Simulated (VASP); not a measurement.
Cr (bcc, AFM order): the lattice constant a from VASP (plane waves, PAW) at several levels of theory. Static lattice. The antiferromagnetic order (opposite moments on the cell's corner and centre) holds only with PBE (1.1 μB per atom), RPBE (1.5), PBE-D3(BJ) (0.9) and r2SCAN (2.7). With LDA, PBEsol, AM05 and rev-vdW-DF2 the moments vanish, and those rows are for non-magnetic Cr.

```csv
level,lattice constant a (Å),error against measurement
LDA,2.789,-3.0 %
PBE,2.867,-0.4 %
PBEsol,2.813,-2.2 %
RPBE,2.908,+1.1 %
AM05,2.810,-2.3 %
PBE-D3(BJ),2.834,-1.5 %
rev-vdW-DF2,2.828,-1.7 %
r2SCAN,2.964,+3.0 %
```

Measured: 2.877 Å at 0 K (as given by H. Levämäki et al., Physical Review B (2014), arXiv:1402.3671; corrected for temperature and zero-point phonon effects).

The cell of the LDA run:

```cif
data_Cr2
_chemical_formula_sum 'Cr2'
_space_group_name_H-M_alt 'Im-3m'
_space_group_IT_number 229
_space_group_name_Hall '-I 4 2 3'
_cell_length_a 2.78929
_cell_length_b 2.78929
_cell_length_c 2.78929
_cell_angle_alpha 90.000
_cell_angle_beta 90.000
_cell_angle_gamma 90.000
loop_
_atom_site_label
_atom_site_type_symbol
_atom_site_symmetry_multiplicity
_atom_site_Wyckoff_symbol
_atom_site_fract_x
_atom_site_fract_y
_atom_site_fract_z
_atom_site_occupancy
Cr1 Cr 2 a 0.00000 0.00000 0.00000 1
```

Only levels that ran to the end are used. Left out are those held back, those with too coarse a band path, GW runs whose mesh misses a band edge, hybrids' fits of cells that aren't cubic and levels without matching references; a question may draw on a part of the rest.
